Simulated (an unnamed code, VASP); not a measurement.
# NaNiO2: VASP beside the unnamed code

Aim: how closely do two programs agree when they are given the same cell, functional and k mesh? The cell is a member of a volume series, scaled by 0.98 from a relaxed one, so a pressure remains.

Method: plane waves, with VASP 6.6.1 beside it; single point at r2SCAN, in the unnamed code.

**1. The starting structure**

It takes space group C2/m (No. 12, monoclinic). Conventional cell: a = 5.290 Å, b = 2.809 Å, c = 5.502 Å, α = 90.00°, β = 110.83°, γ = 90.00°. Na has 6 O at 2.29 to 2.33 Å nearest. Nearest to Ni lie 6 O at 1.89 to 2.15 Å. Nearest to O lie 3 Ni at 1.89 to 2.15 Å and 3 Na at 2.29 to 2.33 Å. Farther neighbours and most contacts between anions are not listed.

**2. VASP: single point, r2SCAN**

A single point gives forces, pressure and levels at one fixed geometry, so differences don't come from the geometry; what else differs is listed under the comparison.

Lines of VASP's logs that name or quote its potential files are left out.

Input file INCAR:

```
SYSTEM = NaNiO2
PREC = Accurate
ENCUT = 520
EDIFF = 1E-06
NELM = 100
ISMEAR = 0
SIGMA = 0.05
LREAL = .FALSE.
ALGO = Normal
METAGGA = R2SCAN
LASPH = .TRUE.
NBANDS = 23
ISPIN = 2
MAGMOM = 0.003 0.847 0.063 0.063
LMAXMIX = 4
LORBIT = 11
LWAVE = .FALSE.
LCHARG = .FALSE.
KPAR = 8
ISIF = 2
```

Input file POSCAR:

```
NaNiO2
1.0
    2.6450921449     -1.4046901573     -0.0035928424
    2.6450921449      1.4046901573     -0.0035928424
   -1.9497713718      0.0000000000      5.1447515518
Na Ni O
1 1 2
Direct
    0.5000000000      0.5000000000      0.5000000000
    0.0000000000      0.0000000000      0.0000000000
    0.2854174386      0.2854174386      0.8028709964
    0.7145825614      0.7145825614      0.1971290036
```

Input file KPOINTS:

```
Automatic mesh
0
Gamma
11 11 5
0 0 0
```

Potentials, in the order of the species: Na_pv, Ni and O (PBE family, release 64).

Run with:

```sh
mpirun -np 8 vasp_std
```

Numbers of over 12 decimals in the logs are rounded to 6 here.

Log:

```text
[banner, memory and clock lines left out]
running    8 mpi-ranks, on    1 nodes
 distrk:  each k-point on    1 cores,    8 groups
 distr:  one band on    1 cores,    1 groups

 POSCAR found type information on POSCAR NaNiO
 POSCAR found :  3 types and       4 ions
|                                                                             |
|           W    W    AA    RRRRR   N    N  II  N    N   GGGG   !!!           |
|           W    W   A  A   R    R  NN   N  II  NN   N  G    G  !!!           |
|           W    W  A    A  R    R  N N  N  II  N N  N  G       !!!           |
|           W WW W  AAAAAA  RRRRR   N  N N  II  N  N N  G  GGG   !            |
|           WW  WW  A    A  R   R   N   NN  II  N   NN  G    G                |
|           W    W  A    A  R    R  N    N  II  N    N   GGGG   !!!           |
|                                                                             |
|     For optimal performance we recommend to set                             |
|       NCORE = 2 up to number-of-cores-per-socket                            |
|     NCORE specifies how many cores store one orbital (NPAR=cpu/NCORE).      |
|     This setting can greatly improve the performance of VASP for DFT.       |
|     The default, NCORE=1 might be grossly inefficient on modern             |
|     multi-core architectures or massively parallel machines. Do your        |
|     Unfortunately you need to use the default for GW and RPA                |
|     calculations (for HF NCORE is supported but not extensively tested      |
|     yet).                                                                   |
|                                                                             |

|                                                                             |
|               ----> ADVICE to this user running VASP <----                  |
|                                                                             |
|     You enforced a specific xc type in the INCAR file but a different       |
|     [... a line on the potential file left out ...]
|     I HOPE YOU KNOW WHAT YOU ARE DOING!                                     |
|                                                                             |

 LDA part: xc-table for (None), standard interpolation
 POSCAR, INCAR and KPOINTS ok, starting setup
 FFT: planning ... GRIDC
 FFT: planning ... GRID_SOFT
 FFT: planning ... GRID
 WAVECAR not read
 entering main loop
       N       E                     dE             d eps       ncg     rms          rms(c)
DAV:   1     0.260850310129E+03    0.26085E+03   -0.14575E+04 15837   0.168E+03
DAV:   2    -0.198798211157E+02   -0.28073E+03   -0.25807E+03 16361   0.420E+02
DAV:   3    -0.450309803763E+02   -0.25151E+02   -0.24681E+02 18578   0.129E+02
DAV:   4    -0.455279635164E+02   -0.49698E+00   -0.49655E+00 17615   0.193E+01
DAV:   5    -0.455408650966E+02   -0.12902E-01   -0.12901E-01 20383   0.295E+00    0.235E+01
DAV:   6    -0.382248537306E+02    0.73160E+01   -0.11746E+02 21449   0.117E+02    0.339E+01
DAV:   7    -0.329210503818E+02    0.53038E+01   -0.28125E+01 17605   0.823E+01    0.776E+00
DAV:   8    -0.330642143512E+02   -0.14316E+00   -0.16515E+00 18758   0.112E+01    0.440E+00
DAV:   9    -0.330996083999E+02   -0.35394E-01   -0.22058E-01 23359   0.646E+00    0.144E+00
DAV:  10    -0.331000774022E+02   -0.46900E-03   -0.44933E-02 17819   0.268E+00    0.486E-01
DAV:  11    -0.330994191032E+02    0.65830E-03   -0.79091E-03 21818   0.858E-01    0.203E-01
DAV:  12    -0.330995608187E+02   -0.14172E-03   -0.76318E-04 18151   0.328E-01    0.830E-02
DAV:  13    -0.330995649724E+02   -0.41537E-05   -0.74703E-05 20772   0.115E-01    0.485E-02
DAV:  14    -0.330995800614E+02   -0.15089E-04   -0.28427E-05 19974   0.938E-02    0.139E-02
DAV:  15    -0.330995843331E+02   -0.42716E-05   -0.59042E-06 17842   0.247E-02    0.446E-03
DAV:  16    -0.330995839345E+02    0.39856E-06   -0.66017E-07 10262   0.981E-03
   1 F= -.33099584E+02 E0= -.33099583E+02  d E =-.204697E-05  mag=     1.0000
```

Parts of OUTCAR (step 2):

```text
ion  position               nearest neighbor table
   1  0.500  0.500  0.500-   3 2.29   3 2.29   4 2.29   4 2.29   3 2.33   4 2.33
   2  0.000  0.000  0.000-   4 1.89   4 1.89   3 1.89   3 1.89   3 2.15   4 2.15
   3  0.285  0.285  0.803-   2 1.89   2 1.89   2 2.15   1 2.29   1 2.29   1 2.33
   4  0.715  0.715  0.197-   2 1.89   2 1.89   2 2.15   1 2.29   1 2.29   1 2.33

  LATTYP: Found a base centered monoclinic cell.
 ALAT       =     5.2901891700
 B/A-ratio  =     0.5310547930
 C/A-ratio  =     1.0400053185
 COS(beta)  =    -0.3556561240

 Subroutine GETGRP returns: Found  4 space group operations
 (whereof  4 operations were pure point group operations)

The static configuration has the point symmetry C_2h.

 Found    168 irreducible k-points:

   k-points           NKPTS =    168   k-points in BZ     NKDIM =    168   number of bands    NBANDS=     23

   dimension x,y,z NGX =    24 NGY =   24 NGZ =   42
   dimension x,y,z NGXF=    48 NGYF=   48 NGZF=   84

   ENCUT  =  520.0 eV  38.22 Ry    6.18 a.u.   5.57  5.57 10.23*2*pi/ulx,y,z

   NELECT =      29.0000    total number of electrons

 k-points in reciprocal lattice and weights: Automatic mesh
   0.00000000  0.00000000  0.00000000       0.002
   0.09090909 -0.00000000  0.00000000       0.007
   0.18181818  0.00000000  0.00000000       0.007
   0.27272727  0.00000000  0.00000000       0.007
   0.36363636  0.00000000 -0.00000000       0.007
   0.45454545  0.00000000 -0.00000000       0.007
   0.09090909  0.09090909  0.00000000       0.003
   0.18181818  0.09090909 -0.00000000       0.007
   0.27272727  0.09090909 -0.00000000       0.007
[...]
-0.09090909 -0.18181818  0.40000000       0.007
  -0.09090909 -0.09090909  0.40000000       0.003

 average (electrostatic) potential at core
       1 -47.9766       2 -92.6011       3 -73.7827       4 -73.7827

 E-fermi :   5.0101

 spin component 1
 k-point     1 :       0.0000    0.0000    0.0000
  band No.  band energies     occupation
    ...
     11       2.6737      1.00000
     12       2.8033      1.00000
     13       2.9080      1.00000
     14       3.0503      1.00000
     15       4.8487      1.00000
     16       6.1274      0.00000
     17       9.5792      0.00000
     18      13.3832      0.00000
     19      15.6686      0.00000
     20      21.3018      0.00000
    ...

 k-point     2 :       0.0909   -0.0000    0.0000
  band No.  band energies     occupation
    ...
     11       2.5879      1.00000
     12       2.7700      1.00000
     13       3.0083      1.00000
     14       3.2443      1.00000
     15       4.7232      1.00000
     16       5.9126      0.00000
     17      10.0014      0.00000
     18      13.7261      0.00000
     19      15.7861      0.00000
     20      21.2330      0.00000
    ...

 k-point     3 :       0.1818    0.0000    0.0000
  band No.  band energies     occupation
    ...
     11       2.4159      1.00000
     12       2.7837      1.00000
     13       3.0882      1.00000
     14       3.4752      1.00000
     15       4.4183      1.00000
     16       5.5146      0.00000
     17      11.0192      0.00000
     18      14.4463      0.00000
     19      16.1238      0.00000
     20      20.1590      0.00000
    ...

 k-point     4 :       0.2727    0.0000    0.0000
  band No.  band energies     occupation
    ...
     11       2.2035      1.00000
     12       2.5520      1.00000
     13       2.9708      1.00000
     14       3.3858      1.00000
     15       4.3105      1.00000
     16       5.3524      0.00000
     17      12.2497      0.00000
     18      14.8904      0.00000
     19      16.6037      0.00000
     20      18.6560      0.00000
    ...

 k-point     5 :       0.3636    0.0000   -0.0000
  band No.  band energies     occupation
    ...
     11       1.6100      1.00000
     12       2.3483      1.00000
     13       2.6710      1.00000
     14       3.0817      1.00000
     15       4.4659      1.00000
     16       5.4455      0.00000
     17      13.4796      0.00000
     18      14.8062      0.00000
     19      16.9247      0.00000
     20      17.3509      0.00000
    ...

 k-point     6 :       0.4545    0.0000   -0.0000
  band No.  band energies     occupation
    ...
     11       1.5691      1.00000
     12       2.0431      1.00000
     13       2.3655      1.00000
     14       2.8709      1.00000
     15       4.5919      1.00000
     16       5.5739      0.00000
     17      14.5540      0.00000
     18      14.6061      0.00000
     19      16.2661      0.00000
     20      17.0041      0.00000
    ...

  Total        0.7521980      0.9924539      0.7941705      0.0000000      0.0000000      0.1506216
  in kB       31.5391986     41.6129795     33.2990776      0.0000000      0.0000000      6.3154696
  external PRESSURE =      35.4837519 kB  Pullay stress =       0.0000000 kB

  energy-cutoff  :      520.00
  volume of cell :       38.21
      direct lattice vectors                 reciprocal lattice vectors
     2.645092145 -1.404690157 -0.003592842     0.189126689 -0.355950383  0.071675726
     2.645092145  1.404690157 -0.003592842     0.189126689  0.355950383  0.071675726
    -1.949771372  0.000000000  5.144751552     0.000264154  0.000000000  0.194472955

 POSITION                                       TOTAL-FORCE (eV/Angst)
 -----------------------------------------------------------------------------------
      1.67021      0.00000      2.56878        -0.000000     -0.000000     -0.000000
      0.00000      0.00000      0.00000        -0.000000      0.000000     -0.000000
     -0.05550      0.00000      4.12852        -0.065142      0.000000     -0.163668
      3.39592      0.00000      1.00904         0.065142      0.000000      0.163668
 -----------------------------------------------------------------------------------
    total drift:                                0.000000      0.000000      0.000000

  FREE ENERGIE OF THE ION-ELECTRON SYSTEM (eV)
  ---------------------------------------------------
  free  energy   TOTEN  =       -33.0995839345 eV

  energy  without entropy=      -33.0995818875  energy(sigma->0) =      -33.09958291

 total charge
# of ion       s       p       d       tot
------------------------------------------
    1        0.067   6.012   0.000   6.079
    2        0.448   0.653   8.169   9.270
    3        1.567   3.466   0.000   5.033
    4        1.567   3.466   0.000   5.033
--------------------------------------------------
tot          3.648  13.597   8.169  25.415

 magnetization (x)
# of ion       s       p       d       tot
------------------------------------------
    1        0.002   0.001   0.000   0.003
    2        0.009   0.001   0.826   0.836
    3        0.008   0.060   0.000   0.068
    4        0.008   0.060   0.000   0.068
--------------------------------------------------
tot          0.027   0.122   0.826   0.975

[... 6 further parts left out ...]
```

Experiment finds antiferromagnetic order in this phase (below 23 K, arxiv:cond-mat/0409727), so this ferromagnetic run describes another state. The scan keeps the cell's shape and the fractional positions fixed.

(Part 1 of 3 ends here.)

[Lines on the potential files, build, host, timing and source positions are cut from VASP's logs without a mark.]

[Logs are printed without paths, hosts, clocks, repeated set-up lines and the standing remarks that a program may print on its own settings, such as how far it seeks lower states.]

[Hosts, paths, dates, database ids (printed as entryN), source tags and the programs' standing remarks are cut or masked in the printed files.]
